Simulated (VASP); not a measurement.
# Bi8HCl8O8 (a cell with a defect) in VASP: a series of runs, part 2 of 3

VASP 6.6.1. The steps go on from the part before.

### 3 Single point, PBEsol

The input, INCAR:

```
ALGO     = Normal         # electronic algorithm
EDIFF    = 1E-6           # SCF threshold, eV
ENCUT    = 520            # plane-wave cutoff, eV
GGA      = PS             # functional
ISIF     = 2              # what is computed and relaxed
ISMEAR   = -1             # smearing method
LASPH    = T              # aspherical terms in the spheres
LCHARG   = F              # write CHGCAR
LREAL    = Auto         
LWAVE    = F              # write WAVECAR
NBANDS   = 130            # bands
NELECT   = 224.0        
NELM     = 60             # most SCF steps
PREC     = Accurate       # precision mode
SIGMA    = 0.05           # smearing width, eV
```

The input, KPOINTS:

```
k-points
0
Gamma
  1 1 1
```

The input, POSCAR:

```
Bi8HCl8O8
1.0
    7.7867930000      0.0000000000      0.0000000000
    0.0000000000      7.7867930000      0.0000000000
    0.0000000000      0.0000000000      7.4931890000
Bi Cl O H
8 8 8 1
Direct
   -0.0007833777      0.2446706879      0.8462885428
    0.2573331537     -0.0244645003      0.1718894319
   -0.0146144889      0.7624191371      0.8252561092
    0.2393796779      0.4937591124      0.1651633237
    0.5014130978      0.2646147137      0.8246555639
    0.7517729057     -0.0111470794      0.1692737231
    0.5010535146      0.7512078464      0.8092816023
    0.7546880982      0.4961477723      0.1621072150
    0.2395979962      0.0052139565      0.6502571869
    0.0133559477      0.2224407404      0.3829210767
    0.2917375613      0.5214341771      0.6045623566
    0.0116992965      0.7487549753      0.3212650849
    0.7670423498      0.0071017683      0.6441449695
    0.5180438211      0.2529539439      0.4282021980
    0.7497695136      0.4901632803      0.6368983887
    0.4624625311      0.7575904483      0.3582186436
   -0.0057918581     -0.0149227031      0.0032963268
    0.2510789744      0.2449018486     -0.0086078170
    0.0072045064      0.4840888926     -0.0034564723
    0.2498075909      0.7352063937     -0.0023621451
    0.5014901513     -0.0369471745     -0.0124646529
    0.7565630677      0.2507836024     -0.0057518901
    0.5174530773      0.5177227647     -0.0151737798
    0.7423210043      0.7632410416     -0.0099690532
    0.3442623940      0.0838085718      0.5292272756
```

Potentials or basis: VASP PAW PBE potentials, release 64 (Bi_d, Cl, O, H).

Run with:

```
cat potpaw_PBE.64/Bi_d/POTCAR potpaw_PBE.64/Cl/POTCAR potpaw_PBE.64/O/POTCAR potpaw_PBE.64/H/POTCAR > POTCAR
mpirun -np 1 vasp_gam > vasp.out
```

OUTCAR:

```text
EDIFF = 1E-6
   ENCUT = 520
   GGA = PS
   ISIF = 2
   ISMEAR = -1
   LASPH = T
   LREAL = Auto
   NELECT = 224.0
   NELM = 60
   PREC = Accurate

 ion  position               nearest neighbor table
   1  0.999  0.245  0.846-  19 2.18  22 2.19  18 2.24  17 2.34  13 3.00   9 3.02  15 3.14   4 3.60
                             8 3.61   6 3.68   3 3.76   2 3.79   5 3.88   5 3.92
   2  0.257  0.976  0.172-  20 2.28  21 2.35  17 2.41  18 2.50  16 2.72  12 2.83  10 3.13   3 3.74
                             7 3.75   4 3.75   1 3.79   6 3.85
   3  0.985  0.762  0.825-  17 2.19  24 2.26  20 2.44  19 2.52  13 2.89   9 3.04  15 3.14   6 3.61
                             8 3.73   2 3.74   1 3.76   7 3.77   4 3.84
   4  0.239  0.494  0.165-  19 2.21  20 2.26  18 2.34  23 2.56  12 2.91  16 3.05  10 3.20   1 3.60
                             5 3.72   2 3.75   8 3.77   3 3.84   7 3.91
   5  0.501  0.265  0.825-  23 2.31  18 2.32  22 2.36  21 2.65  15 2.97  14 2.97  11 3.06   9 3.15
                            13 3.18   8 3.68   4 3.72   7 3.79   1 3.88   6 3.88   1 3.92
   6  0.752  0.989  0.169-  24 2.21  17 2.26  21 2.39  22 2.43  12 2.98  10 3.17  16 3.21   3 3.61
                             1 3.68   7 3.81   8 3.84   2 3.85   5 3.88
   7  0.501  0.751  0.809-  21 2.12  23 2.25  24 2.32  20 2.42  11 2.87   9 3.08  15 3.09  13 3.13
                             2 3.75   3 3.77   5 3.79   6 3.81   8 3.85   4 3.91
   8  0.755  0.496  0.162-  23 2.28  22 2.29  19 2.33  24 2.45  12 3.05   1 3.61   5 3.68   3 3.73
                             4 3.77   6 3.84   7 3.85
   9  0.240  0.005  0.650-  25 1.36   1 3.02   3 3.04   7 3.08   5 3.15
  10  0.013  0.222  0.383-   2 3.13   6 3.17   4 3.20
  11  0.292  0.521  0.605-   7 2.87   5 3.06
  12  0.012  0.749  0.321-   2 2.83   4 2.91   6 2.98   8 3.05
  13  0.767  0.007  0.644-   3 2.89   1 3.00   7 3.13   5 3.18
  14  0.518  0.253  0.428-   5 2.97
  15  0.750  0.490  0.637-   5 2.97   7 3.09   3 3.14   1 3.14
  16  0.462  0.758  0.358-   2 2.72   4 3.05   6 3.21
  17  0.994  0.985  0.003-   3 2.19   6 2.26   1 2.34   2 2.41
  18  0.251  0.245  0.991-   1 2.24   5 2.32   4 2.34   2 2.50
  19  0.007  0.484  0.997-   1 2.18   4 2.21   8 2.33   3 2.52
  20  0.250  0.735  0.998-   4 2.26   2 2.28   7 2.42   3 2.44
  21  0.501  0.963  0.988-   7 2.12   2 2.35   6 2.39   5 2.65
  22  0.757  0.251  0.994-   1 2.19   8 2.29   5 2.36   6 2.43
  23  0.517  0.518  0.985-   7 2.25   8 2.28   5 2.31   4 2.56
  24  0.742  0.763  0.990-   6 2.21   3 2.26   7 2.32   8 2.45
[... 193 lines left out ...]
  volume of cell :      454.34
 maximum number of plane-waves:      6134
 NGX is ok and might be reduce to    60
   NGX = 29   NGY = 29   NGZ = 27

 number of electron     224.0000005 magnetization

 Free energy of the ion-electron system (eV)
  ---------------------------------------------------
  ext. energy  EPLUGINS =         0.00000000
  ---------------------------------------------------
  free energy    TOTEN  =      -128.95465791 eV

  energy without entropy =     -128.95465791  energy(sigma->0) =     -128.95465791

 E-fermi :   6.0400     XC(G=0): -10.4020

 val. band max:        4.7860689055   @ k =   0.0000   0.0000   0.0000
 cond. band min:       7.4349310915   @ k =   0.0000   0.0000   0.0000
 fundamental gap:      2.6488621860
 Fermi energy:         6.0399834601

 k-point     1 :       0.0000    0.0000    0.0000
  band No.  band energies     occupation
      1     -17.5565      2.00000
      2     -17.5238      2.00000
      3     -17.5129      2.00000
      4     -17.4485      2.00000
      5     -17.4245      2.00000
      6     -17.4136      2.00000
[... 116 lines left out ...]
    123       9.4959      0.00000
    124       9.6812      0.00000
 [bands above 124 left out]

------------------------ aborting loop because EDIFF is reached ----------------------------------------

  FORCE on cell =-STRESS in cart. coord.  units (eV):
  Direction    XX          YY          ZZ          XY          YZ          ZX
  --------------------------------------------------------------------------------------
  -------------------------------------------------------------------------------------
  Total       -4.0340497     -3.3705286    -15.9673049      0.2065582      5.0682681      0.6190324
  in kB      -14.2255111    -11.8856971    -56.3064638      0.7283987     17.8725375      2.1829312
  external PRESSURE =     -27.4725573 kB  Pullay stress =       0.0000000 kB

 VOLUME and BASIS-vectors are now :
 -----------------------------------------------------------------------------
  energy-cutoff  :      520.00
  volume of cell :      454.34
      direct lattice vectors                 reciprocal lattice vectors
     7.786793000  0.000000000  0.000000000     0.128422574  0.000000000  0.000000000
     0.000000000  7.786793000  0.000000000     0.000000000  0.128422574  0.000000000
     0.000000000  0.000000000  7.493189000     0.000000000  0.000000000  0.133454528

 POSITION                                       TOTAL-FORCE (eV/Angst)
 -----------------------------------------------------------------------------------
      7.78069      1.90520      6.34140         0.066040      0.038700     -0.963893
      2.00380      7.59629      1.28800         0.299746      0.081010     -1.352296
      7.67299      5.93680      6.18380        -0.174223     -1.130991      0.518580
      1.86400      3.84480      1.23760         0.705321     -0.028728     -0.269068
      3.90440      2.06050      6.17930         0.139722      0.271515      0.639918
      5.85390      7.69999      1.26840        -0.556765      0.279040     -0.417615
[... 17 lines left out ...]
      5.78030      5.94320      7.41849         1.517053     -1.507712      0.129457
      2.68070      0.65260      3.96560         0.423538      0.557752     -0.307917
 -----------------------------------------------------------------------------------
    total drift:                                0.020786     -0.013848      0.027915

  FREE ENERGIE OF THE ION-ELECTRON SYSTEM (eV)
  ---------------------------------------------------
  free  energy   TOTEN  =      -128.9546579059 eV

  energy  without entropy=     -128.9546579059  energy(sigma->0) =     -128.95465791
```

stdout:

```text
POSCAR found type information on POSCAR BiClO H
 POSCAR found :  4 types and      25 ions
 scaLAPACK will be used
 -----------------------------------------------------------------------------
|                                                                             |
|                                                                             |
|     You enforced a specific xc type in the INCAR file but a different       |
|     I HOPE YOU KNOW WHAT YOU ARE DOING!                                     |
|                                                                             |
 -----------------------------------------------------------------------------

 LDA part: xc-table for (Slater+PW92), standard interpolation
 POSCAR, INCAR and KPOINTS ok, starting setup
 FFT: planning ... GRIDC
 FFT: planning ... GRID_SOFT
 FFT: planning ... GRID
 WAVECAR not read
 entering main loop
 the old and the new charge density differ
 old charge density:   225.00000 new  224.00000
    0.249E+01
```

Run time: 54 s. Hardware: 1 thread of AMD EPYC 9R45 (Zen 5), shared host; peak memory 0.4 GiB.

Results:

- Free energy: -128.9547 eV
- Largest force: 2.793 eV/Å
- Band gap on the k mesh: 2.65 eV, direct

Forces on the atoms (eV/Å):
```
Bi   0.066  0.039 -0.964
Bi   0.300  0.081 -1.352
Bi  -0.174 -1.131  0.519
Bi   0.705 -0.029 -0.269
Bi   0.140  0.272  0.640
Bi  -0.557  0.279 -0.418
Bi   0.087 -0.798  0.267
Bi  -0.148  0.268 -0.777
Cl   0.346 -0.200 -0.404
Cl  -0.056  0.368 -0.792
Cl  -0.764 -0.607  0.897
Cl  -0.369 -0.177  0.332
Cl  -0.066 -0.498  0.131
Cl  -0.618 -1.034 -0.831
Cl   0.368  0.384  0.366
Cl   0.822  0.282 -0.146
O    0.517  0.829  0.032
O    0.716  0.113  0.347
O   -1.096  1.155  0.475
O   -0.438  0.426 -0.363
O   -0.428  2.503  1.163
O   -0.918 -0.330  0.848
O   -0.374 -1.244  0.477
O    1.517 -1.508  0.129
H    0.424  0.558 -0.308
```

Caveat: the cell carries a net charge on a neutralising background, which shifts energy and pressure; the cell is charged against a uniform background, so pressure and absolute levels hang on convention; the PAW data sets were made with another functional, which shifts forces and pressure a little; spin-orbit coupling is left out, which as a rule narrows the gap of such compounds by several tenths of an eV. Expect the measured gap to be larger: semilocal functionals such as PBEsol lack the derivative discontinuity.

(Continued in part 3 of 3.)
